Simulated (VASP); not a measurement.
# CrCl3 (P-1) in VASP: electric field gradients with r2SCAN

Aim: the electric field gradients of CrCl3 with r2SCAN.

Everything below comes from runs of VASP 6.6.1. Logs are shortened: lines on timing, memory, paths and dates and some standing lists are left out, and cuts for length are marked.

## 1. The cell of the first run

The typed cell holds 8 atoms: a = 5.996 Å, b = 5.996 Å, c = 6.290 Å, α = 98.59°, β = 98.71°, γ = 119.95°.

## 2. Electric field gradients, r2SCAN, collinear spin, ferromagnetic start

Contents of POSCAR:

```
CrCl3
1.0
    5.9959697142      0.0000000000      0.0000000000
   -2.9939539373      5.1951073216      0.0000000000
   -0.9521325814     -1.6335001831      5.9990567184
Cr Cl
2 6
Direct
    0.8333058300      0.1667320400      0.0000030900
    0.1666941700      0.8332679600      0.9999969100
    0.9260922200      0.5700900500      0.2224512100
    0.4296557000      0.0743255000      0.7776659700
    0.2136802500      0.2133504500      0.2234202600
    0.7863197500      0.7866495500      0.7765797400
    0.5703443000      0.9256745000      0.2223340300
    0.0739077800      0.4299099500      0.7775487900
```

Contents of INCAR.step1:

```
SYSTEM = CrCl3
PREC     = Accurate       ! precision mode
ENCUT    = 520            ! plane-wave cutoff, eV
ISMEAR   = -1             ! smearing method
SIGMA    = 0.02           ! smearing width, eV
LREAL    = .False.        ! projectors in reciprocal space
LASPH    = .True.         ! aspherical terms in the spheres
NELM     = 150            ! most SCF steps
ISPIN    = 2              ! spin polarisation
MAGMOM   = 3 3 0 0 0 0 0 0 ! initial moments
LMAXMIX  = 4              ! l up to which the mixer works
NBANDS   = 47             ! bands
GGA      = PE             ! functional
ALGO     = Normal         ! electronic algorithm
EDIFF    = 1E-4           ! SCF threshold, eV
LWAVE    = .True.         ! write WAVECAR
LCHARG   = .False.        ! write CHGCAR
KPAR     = 8
```

Contents of INCAR.step2:

```
SYSTEM = CrCl3
PREC     = Accurate       ! precision mode
ENCUT    = 520            ! plane-wave cutoff, eV
EDIFF    = 1E-8           ! SCF threshold, eV
ISMEAR   = -1             ! smearing method
SIGMA    = 0.02           ! smearing width, eV
LREAL    = .False.        ! projectors in reciprocal space
LASPH    = .True.         ! aspherical terms in the spheres
NELM     = 150            ! most SCF steps
ALGO     = Normal         ! electronic algorithm
ISIF     = 2              ! what is computed and relaxed
LWAVE    = .False.        ! write WAVECAR
LCHARG   = .False.        ! write CHGCAR
ISPIN    = 2              ! spin polarisation
MAGMOM   = 3 3 0 0 0 0 0 0 ! initial moments
LORBIT   = 11             ! projections on sites
LMAXMIX  = 4              ! l up to which the mixer works
METAGGA  = R2SCAN         ! meta-GGA
LMIXTAU  = .True.       
LEFG     = .True.       
NBANDS   = 47             ! bands
ISTART   = 1            
KPAR     = 8
```

Contents of KPOINTS:

```
regular mesh
0
Gamma
  6 6 6
  0 0 0
```

Potentials or basis: VASP PAW PBE potentials, release 64 (Cr_pv, Cl).

The run is started by

```console
cat potpaw_PBE.64/Cr_pv/POTCAR potpaw_PBE.64/Cl/POTCAR > POTCAR
cp INCAR.step1 INCAR
mpirun -np 8 vasp_std > vasp.out
cp INCAR.step2 INCAR
mpirun -np 8 vasp_std > vasp.out
```

OUTCAR:

```text
SYSTEM = CrCl3
   PREC = Accurate
   ENCUT = 520
   EDIFF = 1E-8
   ISMEAR = -1
   LREAL = .False.
   LASPH = .True.
   NELM = 150
   ISIF = 2
   ISPIN = 2
   LORBIT = 11
   METAGGA = R2SCAN
   ISTART = 1

 ion  position               nearest neighbor table
   1  0.833  0.167  0.000-   4 2.35   3 2.35   7 2.35   8 2.35   6 2.35   5 2.35
   2  0.167  0.833  1.000-   7 2.35   8 2.35   4 2.35   3 2.35   5 2.35   6 2.35
   3  0.926  0.570  0.222-   1 2.35   2 2.35
   4  0.430  0.074  0.778-   1 2.35   2 2.35
   5  0.214  0.213  0.223-   2 2.35   1 2.35
   6  0.786  0.787  0.777-   1 2.35   2 2.35
   7  0.570  0.926  0.222-   2 2.35   1 2.35
   8  0.074  0.430  0.778-   2 2.35   1 2.35

  LATTYP: Found a triclinic cell.
 ALAT       =     9.3237937487
 B/A-ratio  =     0.6746135005
 C/A-ratio  =     1.1136085829
 COS(alpha) =     0.0011237421
 COS(beta)  =     0.5575559402
 COS(gamma) =     0.7719591424

  Lattice vectors:

 A1 = (  -6.9481022956,  -1.6335001831,   5.9990567184)
 A2 = (  -0.9521325814,  -1.6335001831,   5.9990567184)
 A3 = (  -8.9899236515,   5.1951073216,   0.0000000000)

Analysis of symmetry for initial positions (statically):
=====================================================================
 Subroutine PRICEL returns:
 Original cell was already a primitive cell.

 Routine SETGRP: Setting up the symmetry group for a
 triclinic supercell.

 Subroutine GETGRP returns: Found  2 space group operations
 (whereof  2 operations were pure point group operations)
 out of a pool of  2 trial point group operations.

The static configuration has the point symmetry S_2 .

Analysis of symmetry for dynamics (positions and initial velocities):
=====================================================================
 Subroutine PRICEL returns:
 Original cell was already a primitive cell.

 Routine SETGRP: Setting up the symmetry group for a
 triclinic supercell.

 Subroutine GETGRP returns: Found  2 space group operations
 (whereof  2 operations were pure point group operations)
 out of a pool of  2 trial point group operations.

The dynamic configuration has the point symmetry S_2 .

Analysis of structural, dynamic, and magnetic symmetry:
=====================================================================
 Subroutine PRICEL returns:
 Original cell was already a primitive cell.

 Routine SETGRP: Setting up the symmetry group for a
 triclinic supercell.

 Subroutine GETGRP returns: Found  2 space group operations
 (whereof  2 operations were pure point group operations)
 out of a pool of  2 trial point group operations.

The overall configuration has the point symmetry S_2 .

 Subroutine INISYM returns: Found  2 space group operations
 (whereof  2 operations are pure point group operations),
 and found     1 'primitive' translations

----------------------------------------------------------------------------------------

                                     Primitive cell

  volume of cell :     186.8689

  direct lattice vectors                    reciprocal lattice vectors
     5.995969714  0.000000000  0.000000000     0.166778694  0.096114998  0.052641492
    -2.993953937  5.195107322  0.000000000     0.000000000  0.192488805  0.052413323
    -0.952132581 -1.633500183  5.999056718     0.000000000  0.000000000  0.166692873

  length of vectors
     5.995969714  5.996073737  6.289957139     0.199560398  0.199497109  0.166692873

  position of ions in fractional coordinates (direct lattice)
     0.833305830  0.166732040  0.000003090
     0.166694170  0.833267960  0.999996910
     0.926092220  0.570090050  0.222451210
     0.429655700  0.074325500  0.777665970
     0.213680250  0.213350450  0.223420260
[... 123 lines left out ...]

 number of electron      66.0000009 magnetization       6.0000004

 Free energy of the ion-electron system (eV)
  ---------------------------------------------------
  ext. energy  EPLUGINS =         0.00000000
  ---------------------------------------------------
  free energy    TOTEN  =       -78.44837772 eV

  energy without entropy =      -78.44837772  energy(sigma->0) =      -78.44837772

 E-fermi :   1.3911     XC(G=0):  -9.2150

 val. band max:        1.0031464906   @ k =   0.5000   0.5000  -0.0000
 cond. band min:       3.0042374139   @ k =   0.5000  -0.0000   0.5000
 fundamental gap:      2.0010909233
 Fermi energy:         1.3911300190

 spin component 1

 k-point     1 :       0.0000    0.0000    0.0000
  band No.  band energies     occupation
      1     -44.5777      1.00000
      2     -44.5776      1.00000
      3     -44.5705      1.00000
      4     -44.5664      1.00000
      5     -44.5632      1.00000
      6     -44.5630      1.00000
[... 1141 lines left out ...]
     44      10.0117      0.00000
     45      10.1533      0.00000

 [... further k-points ...]

 spin component 2

 k-point     1 :       0.0000    0.0000    0.0000
  band No.  band energies     occupation
      1     -40.7734      1.00000
      2     -40.7717      1.00000
      3     -40.7623      1.00000
      4     -40.7561      1.00000
      5     -40.7543      1.00000
      6     -40.7526      1.00000
[... 1141 lines left out ...]
     44      10.2933      0.00000
     45      10.4399      0.00000

 [... further k-points ...]

 [bands above 45 left out]

------------------------ aborting loop because EDIFF is reached ----------------------------------------

  FORCE on cell =-STRESS in cart. coord.  units (eV):
  Direction    XX          YY          ZZ          XY          YZ          ZX
  --------------------------------------------------------------------------------------
  -------------------------------------------------------------------------------------
  Total        0.0416948      0.0444705     -0.1550269      0.0030605     -0.0062127      0.0011005
  in kB        0.3574829      0.3812818     -1.3291703      0.0262406     -0.0532665      0.0094357
  external PRESSURE =      -0.1968019 kB  Pullay stress =       0.0000000 kB

 VOLUME and BASIS-vectors are now :
 -----------------------------------------------------------------------------
  energy-cutoff  :      520.00
  volume of cell :      186.87
      direct lattice vectors                 reciprocal lattice vectors
     5.995969714  0.000000000  0.000000000     0.166778694  0.096114998  0.052641492
    -2.993953937  5.195107322  0.000000000     0.000000000  0.192488805  0.052413323
    -0.952132581 -1.633500183  5.999056718     0.000000000  0.000000000  0.166692873

 POSITION                                       TOTAL-FORCE (eV/Angst)
 -----------------------------------------------------------------------------------
      4.49729      0.86619      0.00002         0.012465     -0.007359      0.000383
     -2.44740      2.69542      5.99904        -0.012465      0.007359     -0.000383
      3.63419      2.59830      1.33450         0.006726     -0.002400     -0.018907
      1.61323     -0.88419      4.66526         0.004956     -0.004814      0.015913
      0.42973      0.74342      1.34031         0.000143      0.001477     -0.010708
      1.62015      2.81819      4.65875        -0.000143     -0.001477      0.010708
      0.43665      4.44580      1.33379        -0.004956      0.004814     -0.015913
     -1.58431      0.96330      4.66456        -0.006726      0.002400      0.018907
 -----------------------------------------------------------------------------------
    total drift:                                0.000000      0.000000     -0.000000

  FREE ENERGIE OF THE ION-ELECTRON SYSTEM (eV)
  ---------------------------------------------------
  free  energy   TOTEN  =       -78.4483777160 eV

  energy  without entropy=      -78.4483777159  energy(sigma->0) =      -78.44837772

 Electric field gradients (V/A^2)
---------------------------------------------------------------------
 ion       V_xx      V_yy      V_zz      V_xy      V_xz      V_yz
---------------------------------------------------------------------
   1      -1.452    -1.479     2.930    -0.040     0.020     0.067
   2      -1.452    -1.479     2.930    -0.040     0.020     0.067
   3     -79.931    86.739    -6.808     0.160   -74.269     0.072
   4      45.085   -38.144    -6.941    72.195    37.168   -64.298
   5      44.610   -38.928    -5.682   -72.530    36.937    63.923
   6      44.610   -38.928    -5.682   -72.530    36.937    63.923
   7      45.085   -38.144    -6.941    72.195    37.168   -64.298
   8     -79.931    86.739    -6.808     0.160   -74.269     0.072
---------------------------------------------------------------------

 Electric field gradients after diagonalization (V/A^2)
 (convention: |V_zz| > |V_xx| > |V_yy|)
----------------------------------------------------------------------
 ion       V_xx      V_yy      V_zz     asymmetry (V_yy - V_xx)/ V_zz
----------------------------------------------------------------------
   1      -1.509    -1.423     2.932       0.029
   2      -1.509    -1.423     2.932       0.029
   3      86.740    39.411  -126.151       0.375
   4      86.801    39.335  -126.135       0.376
   5      86.538    39.576  -126.114       0.372
   6      86.538    39.576  -126.114       0.372
   7      86.801    39.335  -126.135       0.376
   8      86.740    39.411  -126.151       0.375
----------------------------------------------------------------------

           NMR quadrupolar parameters

 Cq : quadrupolar parameter    Cq=e*Q*V_zz/h
 eta: asymmetry parameters     (V_yy - V_xx)/ V_zz
 Q  : nuclear electric quadrupole moment in mb (millibarn)
----------------------------------------------------------------------
 ion       Cq(MHz)       eta       Q (mb)
----------------------------------------------------------------------
   1       0.007       0.029       1.000
   2       0.007       0.029       1.000
   3      -0.305       0.375       1.000
   4      -0.305       0.376       1.000
   5      -0.305       0.372       1.000
   6      -0.305       0.372       1.000
   7      -0.305       0.376       1.000
   8      -0.305       0.375       1.000
----------------------------------------------------------------------

 total charge

# of ion       s       p       d       tot
------------------------------------------
    1        0.377   6.266   3.953  10.596
    2        0.377   6.266   3.953  10.596
    3        1.612   3.557   0.000   5.169
    4        1.612   3.557   0.000   5.169
    5        1.612   3.557   0.000   5.168
    6        1.612   3.557   0.000   5.168
    7        1.612   3.557   0.000   5.169
    8        1.612   3.557   0.000   5.169
--------------------------------------------------
tot         10.425  33.874   7.905  52.204

 magnetization (x)

# of ion       s       p       d       tot
------------------------------------------
    1        0.031   0.030   2.855   2.916
    2        0.031   0.030   2.855   2.916
    3       -0.000  -0.026   0.000  -0.026
    4       -0.000  -0.026   0.000  -0.026
    5       -0.000  -0.026   0.000  -0.026
    6       -0.000  -0.026   0.000  -0.026
    7       -0.000  -0.026   0.000  -0.026
    8       -0.000  -0.026   0.000  -0.026
--------------------------------------------------
tot          0.062  -0.094   5.709   5.677
```

Wall time 22 min (8 MPI ranks of Intel Xeon Platinum 8488C (Sapphire Rapids), shared host); peak memory 1.4 GiB.

What came out:

```yaml
Free_energy: -78.4484 eV
Pressure: 0.0 GPa
Largest_force: 0.020 eV/Å
Band_gap_on_the_k_mesh: 2.00 eV
Net_moment: 6.00 μB per cell
Site_moments: Cr +2.92; Cl -0.03 μB
Largest_electric_field_gradient_by_atom: Cr +2.9; Cl -126.2, -126.1 (each value once) V/Å²
Valence_electrons_inside_the_program's_atomic_spheres: Cr 10.60; Cl 5.17
```

Forces on the atoms (eV/Å):
```
Cr   0.012 -0.007  0.000
Cr  -0.012  0.007  0.000
Cl   0.007 -0.002 -0.019
Cl   0.005 -0.005  0.016
Cl   0.000  0.001 -0.011
Cl   0.000 -0.001  0.011
Cl  -0.005  0.005 -0.016
Cl  -0.007  0.002  0.019
```

Levels at points of the mesh, in eV from the valence-band top:
Spin up:
```
           k point  band 32  band 33  band 34  band 35  band 36  band 37  band 38  band 39  band 40  band 41
(0.00, 0.00, 0.00)    -0.61    -0.60    -0.53    -0.32    -0.29     2.00     2.00     2.45     2.51     2.67
(0.50, 0.00, 0.00)    -0.66    -0.48    -0.36    -0.36    -0.03     2.00     2.00     2.45     2.48     2.58
(0.00, 0.50, 0.00)    -0.67    -0.48    -0.36    -0.36    -0.03     2.00     2.00     2.45     2.48     2.58
(0.50, 0.50, 0.00)    -0.63    -0.43    -0.42    -0.40     0.00     2.00     2.00     2.47     2.61     2.63
(0.00, 0.00, 0.50)    -0.59    -0.52    -0.41    -0.34    -0.31     2.00     2.00     2.47     2.52     2.70
(0.50, 0.00, 0.50)    -0.64    -0.46    -0.44    -0.26    -0.09     2.00     2.00     2.40     2.60     2.60
(0.00, 0.50, 0.50)    -0.64    -0.46    -0.44    -0.26    -0.09     2.00     2.00     2.40     2.60     2.60
(0.50, 0.50, 0.50)    -0.67    -0.51    -0.37    -0.19    -0.15     2.00     2.00     2.36     2.46     2.52
```
Spin down:
```
           k point  band 28  band 29  band 30  band 31  band 32  band 33
(0.00, 0.00, 0.00)    -1.02    -0.92    -0.92     3.32     3.37     3.46
(0.50, 0.00, 0.00)    -1.41    -1.14    -0.90     3.12     3.20     3.51
(0.00, 0.50, 0.00)    -1.41    -1.14    -0.90     3.12     3.20     3.51
(0.50, 0.50, 0.00)    -1.28    -1.16    -0.81     3.03     3.21     3.53
(0.00, 0.00, 0.50)    -1.13    -0.97    -0.97     3.31     3.36     3.47
(0.50, 0.00, 0.50)    -1.21    -1.09    -0.95     3.08     3.19     3.45
(0.00, 0.50, 0.50)    -1.21    -1.09    -0.95     3.08     3.19     3.45
(0.50, 0.50, 0.50)    -1.33    -1.11    -1.03     3.17     3.19     3.43
```

Electric field gradients, principal values (V/Å²):
| atom | least | middle | greatest (by size) |
| --- | --- | --- | --- |
| 1 Cr | -1.423 | -1.509 | 2.932 |
| 2 Cr | -1.423 | -1.509 | 2.932 |
| 3 Cl | 39.411 | 86.740 | -126.151 |
| 4 Cl | 39.335 | 86.801 | -126.135 |
| 5 Cl | 39.576 | 86.538 | -126.114 |
| 6 Cl | 39.576 | 86.538 | -126.114 |
| 7 Cl | 39.335 | 86.801 | -126.135 |
| 8 Cl | 39.411 | 86.740 | -126.151 |

Caveat: without QUAD_EFG the Cq values of the log hold for a quadrupole moment of 1 mb, not for the nuclei; the PAW data sets were made with another functional, which shifts forces and pressure a little; the run started ferromagnetic, and an antiferromagnetic order may lie lower in energy. A k mesh can miss the band edges.
